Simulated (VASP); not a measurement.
# Hf8ClO16 (a cell with a defect) in VASP: further runs

Hf8ClO16 (a cell with a defect) is run at these levels: PBE; tasks: single point.

Everything below comes from runs of VASP 6.6.1. Logs are shortened: lines on timing, memory, paths and dates and some standing lists are left out, and cuts for length are marked.

### Step 1. The cell of the first run

The cell holds a defect, 25 atoms: a = 7.471 Å, b = 6.784 Å, c = 7.336 Å, α = 63.75°, β = 65.72°, γ = 61.72°.

### Step 2. Single point, PBE

INCAR

```
ALGO = Normal
EDIFF = 1E-6
ENCUT = 520
GGA = PE
GGA_COMPAT = F
ISIF = 2
ISMEAR = 0
LASPH = T
LCHARG = F
LREAL = F
LWAVE = F
NBANDS = 110
NELECT = 182.0
NELM = 120
PREC = Accurate
SIGMA = 0.01
```

KPOINTS

```
Automatic mesh
0
Gamma
  1 1 1
  0.25 0.25 0.25
```

POSCAR

```
Hf8ClO16
1.0
   -0.8929106200      5.2124939800      5.2775973300
    4.2687115500      0.0000000000      5.2725637200
    5.1616221700      5.2124939800     -0.0050336100
Hf O Cl
8 16 1
Direct
    0.4469520235      0.2735363190     -0.0015993136
    0.9483551303      0.7378916295      0.5370722624
    0.0049715068      0.7771002662      0.9412831462
    0.5145236403      0.2628108103      0.4481629294
    0.0558160694      0.2209811837      0.4966059720
    0.5543512064      0.7566875011      0.9578207345
    0.4976993815      0.7174969219      0.5536698928
    0.9882615827      0.2318017702      0.0467285816
    0.1322786474      0.8320911146      0.6212916127
    0.6292126081      0.3435883171      0.1121555605
    0.1139742969      0.4174280444      0.1300265018
    0.6204994559      0.9071253797      0.6268066447
    0.3704799210      0.6624745049      0.8736745469
    0.8735305050      0.1510284653      0.3828128781
    0.3887773330      0.0771643869      0.3649379032
    0.8822481677      0.5874824637      0.8680657690
    0.3126829087      0.0917934185     -0.0470580908
    0.8118249291      0.5416397722      0.5139952755
   -0.0021785747      0.1251954953      0.8180283549
    0.5173986965      0.6319719395      0.3015203265
    0.1900879303      0.4028841365      0.5418081580
    0.6909250509      0.9529668476      0.9809238741
    0.5049504582      0.3694125667      0.6768681507
    0.9850675586      0.8628297422      0.1933730538
    0.2512465664      0.7474850030      0.2474522750
```

Potentials or basis: VASP PAW PBE potentials, release 64 (Hf_pv, O, Cl).

Command:

```
$ cat potpaw_PBE.64/Hf_pv/POTCAR potpaw_PBE.64/O/POTCAR potpaw_PBE.64/Cl/POTCAR > POTCAR
$ mpirun -np 1 vasp_std > vasp.out
```

OUTCAR:

```text
EDIFF = 1E-6
   ENCUT = 520
   GGA = PE
   ISIF = 2
   ISMEAR = 0
   LASPH = T
   LREAL = F
   NELECT = 182.0
   NELM = 120
   PREC = Accurate

 ion  position               nearest neighbor table
   1  0.447  0.274  0.998-  23 2.06  22 2.09  17 2.11  11 2.15  10 2.16  13 2.23  15 2.37   6 3.33
                             7 3.35   8 3.43   3 3.45   4 3.50   6 3.59   5 3.62
   2  0.948  0.738  0.537-  12 2.10  18 2.11  16 2.12  21 2.13   9 2.13  24 2.22  14 2.38  25 2.39
                             6 3.28   3 3.30   5 3.33   7 3.39   4 3.52   5 3.59   8 3.70   8 3.80
   3  0.005  0.777  0.941-  22 2.03   9 2.07  24 2.10  19 2.10  11 2.14  16 2.22  13 2.35   2 3.30
                             5 3.35   6 3.39   8 3.43   1 3.45   8 3.48   7 3.58
   4  0.515  0.263  0.448-  23 2.07  21 2.07  12 2.10  10 2.15  20 2.25  15 2.26  14 2.31  25 2.97
                             5 3.43   7 3.43   7 3.48   1 3.50   2 3.52   8 3.54   6 3.70   6 3.80
   5  0.056  0.221  0.497-  19 2.06  18 2.09  21 2.11  15 2.15  14 2.16   9 2.23  11 2.37   2 3.33
                             3 3.35   4 3.43   7 3.45   8 3.50   2 3.59   1 3.62
   6  0.554  0.757  0.958-  16 2.10  22 2.11  12 2.12  17 2.13  13 2.13  20 2.22  10 2.38  25 2.39
                             2 3.28   7 3.30   1 3.33   3 3.39   8 3.52   1 3.59   4 3.70   4 3.80
   7  0.498  0.717  0.554-  18 2.03  13 2.07  20 2.10  23 2.10  15 2.14  12 2.22   9 2.35   6 3.30
                             1 3.35   2 3.39   4 3.43   5 3.45   4 3.48   3 3.58
   8  0.988  0.232  0.047-  19 2.07  17 2.07  16 2.10  14 2.15  24 2.25  11 2.26  10 2.31  25 2.97
                             1 3.43   3 3.43   3 3.48   5 3.50   6 3.52   4 3.54   2 3.70   2 3.80
   9  0.132  0.832  0.621-   3 2.07   2 2.13   5 2.23   7 2.35
  10  0.629  0.344  0.112-   4 2.15   1 2.16   8 2.31   6 2.38
  11  0.114  0.417  0.130-   3 2.14   1 2.15   8 2.26   5 2.37
  12  0.620  0.907  0.627-   4 2.10   2 2.10   6 2.12   7 2.22
  13  0.370  0.662  0.874-   7 2.07   6 2.13   1 2.23   3 2.35
  14  0.874  0.151  0.383-   8 2.15   5 2.16   4 2.31   2 2.38
  15  0.389  0.077  0.365-   7 2.14   5 2.15   4 2.26   1 2.37
  16  0.882  0.587  0.868-   8 2.10   6 2.10   2 2.12   3 2.22
  17  0.313  0.092  0.953-   8 2.07   1 2.11   6 2.13
  18  0.812  0.542  0.514-   7 2.03   5 2.09   2 2.11
  19  0.998  0.125  0.818-   5 2.06   8 2.07   3 2.10
  20  0.517  0.632  0.302-  25 1.90   7 2.10   6 2.22   4 2.25
  21  0.190  0.403  0.542-   4 2.07   5 2.11   2 2.13
  22  0.691  0.953  0.981-   3 2.03   1 2.09   6 2.11
  23  0.505  0.369  0.677-   1 2.06   4 2.07   7 2.10
  24  0.985  0.863  0.193-  25 1.90   3 2.10   2 2.22   8 2.25
  25  0.251  0.747  0.247-  20 1.90  24 1.90   2 2.39   6 2.39   8 2.97   4 2.97

  LATTYP: Found a base centered monoclinic cell.
 ALAT       =    10.3232492488
 B/A-ratio  =     1.0098552993
 C/A-ratio  =     0.6571515129
 COS(beta)  =    -0.6284796796

  Lattice vectors:

 A1 = (  -5.1616221700,   5.2124939800,   0.0050336100)
 A2 = (  -5.1616221700,  -5.2124939800,   0.0050336100)
 A3 = (   4.2687115500,   0.0000000000,   5.2725637200)

Analysis of symmetry for initial positions (statically):
=====================================================================
 Subroutine PRICEL returns:
 Original cell was already a primitive cell.

 Routine SETGRP: Setting up the symmetry group for a
 base centered monoclinic supercell.

 Subroutine GETGRP returns: Found  1 space group operations
 (whereof  1 operations were pure point group operations)
 out of a pool of  4 trial point group operations.

The static configuration has the point symmetry C_1 .

Analysis of symmetry for dynamics (positions and initial velocities):
=====================================================================
 Subroutine PRICEL returns:
 Original cell was already a primitive cell.

 Routine SETGRP: Setting up the symmetry group for a
 base centered monoclinic supercell.

 Subroutine GETGRP returns: Found  1 space group operations
 (whereof  1 operations were pure point group operations)
 out of a pool of  4 trial point group operations.

The dynamic configuration has the point symmetry C_1 .

 Subroutine INISYM returns: Found  1 space group operations
 (whereof  1 operations are pure point group operations),
 and found     1 'primitive' translations

----------------------------------------------------------------------------------------

                                     Primitive cell

  volume of cell :     283.9399

  direct lattice vectors                    reciprocal lattice vectors
    -0.892910620  5.212493980  5.277597330    -0.096792351  0.095923372  0.078363895
     4.268711550  0.000000000  5.272563720     0.096977163 -0.095923372  0.111147536
     5.161622170  5.212493980 -0.005033610     0.096792351  0.095923372 -0.078363895

  length of vectors
     7.471306207  6.783938862  7.335697803     0.157197177  0.175953511  0.157197177

  position of ions in fractional coordinates (direct lattice)
     0.446952024  0.273536319  0.998400686
     0.948355130  0.737891629  0.537072262
     0.004971507  0.777100266  0.941283146
     0.514523640  0.262810810  0.448162929
     0.055816069  0.220981184  0.496605972
     0.554351206  0.756687501  0.957820734
[... 17 lines left out ...]
     0.985067559  0.862829742  0.193373054
     0.251246566  0.747485003  0.247452275

  ion indices of the primitive-cell ions
   primitive index   ion index
                 1           1
                 2           2
                 3           3
                 4           4
                 5           5
                 6           6
[... 17 lines left out ...]
                24          24
                25          25

----------------------------------------------------------------------------------------

 KPOINTS: Automatic mesh

Automatic generation of k-mesh.
 Grid dimensions read from file:
 generate k-points for:    1    1    1

 Generating k-lattice:

  Cartesian coordinates                     Fractional coordinates (reciprocal lattice)
    -0.096792351  0.095923372  0.078363895     1.000000000  0.000000000  0.000000000
     0.096977163 -0.095923372  0.111147536     0.000000000  1.000000000 -0.000000000
     0.096792351  0.095923372 -0.078363895     0.000000000 -0.000000000  1.000000000

  Length of vectors
     0.157197177  0.175953511  0.157197177

  Shift w.r.t. Gamma in fractional coordinates (k-lattice)
     0.250000000  0.250000000  0.250000000

 Subroutine IBZKPT returns following result:
 ===========================================

 Found      2 irreducible k-points:

 Following reciprocal coordinates:
            Coordinates               Weight
  0.250000  0.250000  0.250000      2.000000
 -0.000000 -0.250000 -0.000000      2.000000
   k-points           NKPTS =      2   k-points in BZ     NKDIM =      2   number of bands    NBANDS=    110
   number of dos      NEDOS =    301   number of ions     NIONS =     25
   total plane-waves  NPLWV = 156800
   dimension x,y,z NGX =    56 NGY =   50 NGZ =   56
   dimension x,y,z NGXF=   112 NGYF=  100 NGZF=  112
   ions per type =               8  16   1
   NGX,Y,Z   is equivalent  to a cutoff of  12.46, 12.25, 12.69 a.u.
   NGXF,Y,Z  is equivalent  to a cutoff of  24.92, 24.51, 25.38 a.u.
 SYSTEM =  unknown system
   PREC   = accura    normal or accurate (medium, high low for compatibility)
   ISTART =      0    job   : 0-new  1-cont  2-samecut
   ICHARG =      2    charge: 1-file 2-atom 10-const
   ISPIN  =      1    spin polarized calculation?
   LNONCOLLINEAR =      F non collinear calculations
   LSORBIT =      F    spin-orbit coupling
   LASPH  =      T    aspherical Exc in radial PAW
   ENCUT  =  520.0 eV  38.22 Ry    6.18 a.u.  13.89 12.61 13.64*2*pi/ulx,y,z
   NELM   =    120;   NELMIN=  2; NELMDL= -5     # of ELM steps
   EDIFF  = 0.1E-05   stopping-criterion for ELM
   LREAL  =      F    real-space projection
   EDIFFG = 0.1E-04   stopping-criterion for IOM
   NSW    =      0    number of steps for IOM
   IBRION =     -1    ionic relax: 0-MD 1-quasi-New 2-CG
   NFREE  =      0    steps in history (QN), initial steepest desc. (CG)
   ISIF   =      2    stress and relaxation
   ISYM   =      2    0-nonsym 1-usesym 2-fastsym
   POTIM  = 0.5000    time-step for ionic-motion
   TEBEG  =    0.0;   TEEND  =   0.0 temperature during run
   PSTRESS=    0.0 pullay stress
   NELECT =     182.0000    total number of electrons
   NUPDOWN=      -1.0000    fix difference up-down
   EMIN   =  10.00;   EMAX   =-10.00  energy-range for DOS
   EFERMI =   0.00;   METHOD = LEGACY
   ISMEAR =     0;   SIGMA  =   0.01  broadening in eV -4-tet -1-fermi 0-gaus
   EFERMI_NEDOS =   21; number of points for ismear=-14 and -15
   IALGO  =     38    algorithm
   IMIX   =      4    mixing-type and parameters
     AMIX     =   0.40;   BMIX     =  1.00
     AMIX_MAG =   1.60;   BMIX_MAG =  1.00
  volume/ion in A,a.u.               =      11.36        76.64
  Fermi-wavevector in a.u.,A,eV,Ry     =   1.411529  2.667403 27.108444  1.992414
  Thomas-Fermi vector in A             =   2.533371
   LORBIT       =      0    0 simple, 1 ext, 2 COOP (PROOUT), +10 PAW based schemes
   GGA     = PE    functional components
   LHFCALC =     F    Hartree Fock is set to
   AEXX    =    0.0000 exact exchange contribution
   IVDW    =     0    specifies the selected vdW correction
   LEPSILON=     F    determine dielectric tensor
   LRPA    =     F    only Hartree local field effects (RPA)
 non-spin polarized calculation
 Gauss-broadening in eV      SIGMA  =   0.01
  energy-cutoff  :      520.00
  volume of cell :      283.94
 maximum number of plane-waves:      7636
 NGX is ok and might be reduce to    56
   NGX = 27   NGY = 25   NGZ = 27

 number of electron     182.0000006 magnetization

 Free energy of the ion-electron system (eV)
  ---------------------------------------------------
  ext. energy  EPLUGINS =         0.00000000
  ---------------------------------------------------
  free energy    TOTEN  =      -245.50346698 eV

  energy without entropy =     -245.50346698  energy(sigma->0) =     -245.50346698

 E-fermi :   4.2838     XC(G=0): -11.5387

 val. band max:        4.2236078212   @ k =  -0.0000  -0.2500  -0.0000
 cond. band min:       6.7298256714   @ k =   0.2500   0.2500   0.2500
 fundamental gap:      2.5062178502
 Fermi energy:         4.2838256050

 k-point     1 :       0.2500    0.2500    0.2500
  band No.  band energies     occupation
      1     -26.3768      2.00000
      2     -26.1132      2.00000
      3     -26.0349      2.00000
      4     -25.9872      2.00000
      5     -25.9800      2.00000
      6     -25.9285      2.00000
[... 95 lines left out ...]
    102       9.3452      0.00000
    103       9.4124      0.00000

 k-point     2 :      -0.0000   -0.2500   -0.0000
  band No.  band energies     occupation
      1     -26.3712      2.00000
      2     -26.1139      2.00000
      3     -26.0309      2.00000
      4     -25.9968      2.00000
      5     -25.9821      2.00000
      6     -25.9202      2.00000
[... 95 lines left out ...]
    102       9.4008      0.00000
    103       9.4847      0.00000
 [bands above 103 left out]

------------------------ aborting loop because EDIFF is reached ----------------------------------------

  FORCE on cell =-STRESS in cart. coord.  units (eV):
  Direction    XX          YY          ZZ          XY          YZ          ZX
  --------------------------------------------------------------------------------------
  -------------------------------------------------------------------------------------
  Total        1.7967061     -1.5063914      7.1146735      5.1122958     -4.8131402     -3.7734150
  in kB       10.1382093     -8.5000609     40.1457147     28.8469694    -27.1589349    -21.2921142
  external PRESSURE =      13.9279544 kB  Pullay stress =       0.0000000 kB

 VOLUME and BASIS-vectors are now :
 -----------------------------------------------------------------------------
  energy-cutoff  :      520.00
  volume of cell :      283.94
      direct lattice vectors                 reciprocal lattice vectors
    -0.892910620  5.212493980  5.277597330    -0.096792351  0.095923372  0.078363895
     4.268711550  0.000000000  5.272563720     0.096977163 -0.095923372  0.111147536
     5.161622170  5.212493980 -0.005033610     0.096792351  0.095923372 -0.078363895

 POSITION                                       TOTAL-FORCE (eV/Angst)
 -----------------------------------------------------------------------------------
      5.92193      7.53389      3.79604        -0.114357     -0.105051      0.056167
      5.07521      7.74278      8.89291        -0.086102     -0.034626     -0.012743
      8.17133      4.93235      4.11881         0.112747     -0.035277      0.169196
      2.97569      5.01800      4.09888        -0.049948      0.011313      0.113273
      3.45676      2.87950      1.45721         0.114300      0.094929     -0.052185
      7.67900      7.88219      6.91050         0.087788      0.034753      0.011973
[... 17 lines left out ...]
      3.80171      6.14261      9.74714        -0.061581      0.041360     -0.041997
      4.24371      2.59946      5.26589        -0.004817      0.000362      0.000749
 -----------------------------------------------------------------------------------
    total drift:                               -0.000176     -0.001941      0.000710

  FREE ENERGIE OF THE ION-ELECTRON SYSTEM (eV)
  ---------------------------------------------------
  free  energy   TOTEN  =      -245.5034669802 eV

  energy  without entropy=     -245.5034669802  energy(sigma->0) =     -245.50346698
```

Wall time 1.9 min (1 thread of Intel Xeon Platinum 8488C (Sapphire Rapids), shared host); peak memory 0.41 GiB.

What came out:

```
Free energy   : -245.5035 eV
Largest force : 0.207 eV/Å
```

Forces in eV/Å, atoms in the order of the input:
```
Hf  -0.114 -0.105  0.056
Hf  -0.086 -0.035 -0.013
Hf   0.113 -0.035  0.169
Hf  -0.050  0.011  0.113
Hf   0.114  0.095 -0.052
Hf   0.088  0.035  0.012
Hf  -0.116  0.042 -0.166
Hf   0.053 -0.008 -0.117
O    0.061 -0.040 -0.111
O    0.066 -0.003 -0.002
O   -0.039 -0.031  0.028
O    0.047 -0.028 -0.024
O   -0.062  0.039  0.111
O   -0.066  0.000  0.003
O    0.035  0.027 -0.028
O   -0.043  0.030  0.019
O   -0.052  0.010  0.012
O   -0.036  0.034  0.081
O   -0.140 -0.034 -0.045
O    0.064 -0.037  0.045
O    0.052 -0.007 -0.010
O    0.036 -0.038 -0.086
O    0.142  0.036  0.044
O   -0.062  0.041 -0.042
Cl  -0.005  0.000  0.001
```

Caveat: the k points lie up to 1.11 Å⁻¹ apart; the cell carries a net charge on a neutralising background, which shifts energy and pressure; the cell is charged against a uniform background, so pressure and absolute levels hang on convention; spin-orbit coupling is left out, which moves the levels of the heavy elements.

### Step 3. Single point, PBE

INCAR

```
SYSTEM = Hf8ClO16
  ALGO = Normal
  EDIFF = 1E-6
  ENCUT = 520
  GGA = PE
  GGA_COMPAT = .FALSE.
  ISIF = 2
  ISMEAR = 0
  LASPH = .TRUE.
  LCHARG = .TRUE.
  LELF = .TRUE.
  LREAL = .FALSE.
  LVHAR = .TRUE.
  LWAVE = .FALSE.
  NBANDS = 110
  NELECT = 182.0
  NELM = 120
  PREC = Accurate
  SIGMA = 0.01
```

KPOINTS is that of step 2.

POSCAR, as its differences from that of step 2:

```diff
@@ -2,5 +2,5 @@
 1.0
-   -0.8929106200      5.2124939800      5.2775973300
-    4.2687115500      0.0000000000      5.2725637200
-    5.1616221700      5.2124939800     -0.0050336100
+   -0.8929106187      5.2124939765      5.2775973300
+    4.2687115496      0.0000000000      5.2725637241
+    5.1616221682      5.2124939765     -0.0050336059
 Hf O Cl
```

Potentials or basis: VASP PAW PBE potentials, release 64 (Hf_pv, O, Cl).

Command:

```
$ cat potpaw_PBE.64/Hf_pv/POTCAR potpaw_PBE.64/O/POTCAR potpaw_PBE.64/Cl/POTCAR > POTCAR
$ mpirun -np 1 vasp_std > vasp.out
```

Wall time 1.9 min (1 thread of Intel Xeon Platinum 8488C (Sapphire Rapids), shared host); peak memory 0.42 GiB.

The run converged. Its results:

- Free energy: -245.5035 eV
- Largest force: 0.207 eV/Å

Forces on the atoms (eV/Å):
```
Hf  -0.114 -0.105  0.056
Hf  -0.086 -0.035 -0.013
Hf   0.113 -0.035  0.169
Hf  -0.050  0.011  0.113
Hf   0.114  0.095 -0.052
Hf   0.088  0.035  0.012
Hf  -0.116  0.042 -0.166
Hf   0.053 -0.008 -0.117
O    0.061 -0.040 -0.111
O    0.066 -0.003 -0.002
O   -0.039 -0.031  0.028
O    0.047 -0.028 -0.024
O   -0.062  0.039  0.111
O   -0.066  0.000  0.003
O    0.035  0.027 -0.028
O   -0.043  0.030  0.019
O   -0.052  0.010  0.012
O   -0.036  0.034  0.081
O   -0.140 -0.034 -0.045
O    0.064 -0.037  0.045
O    0.052 -0.007 -0.010
O    0.036 -0.038 -0.086
O    0.142  0.036  0.044
O   -0.062  0.041 -0.042
Cl  -0.005  0.000  0.001
```

Levels at points of the mesh, in eV from the Fermi level:
| k point | band 89 | band 90 | band 91 | band 92 | band 93 | band 94 |
| --- | --- | --- | --- | --- | --- | --- |
| (0.25, 0.25, 0.25) | -1.02 | -0.84 | -0.09 | 2.45 | 3.45 | 3.83 |

Caveat: the k points lie up to 1.11 Å⁻¹ apart; the cell carries a net charge on a neutralising background, which shifts energy and pressure; the cell is charged against a uniform background, so pressure and absolute levels hang on convention; spin-orbit coupling is left out, which moves the levels of the heavy elements.
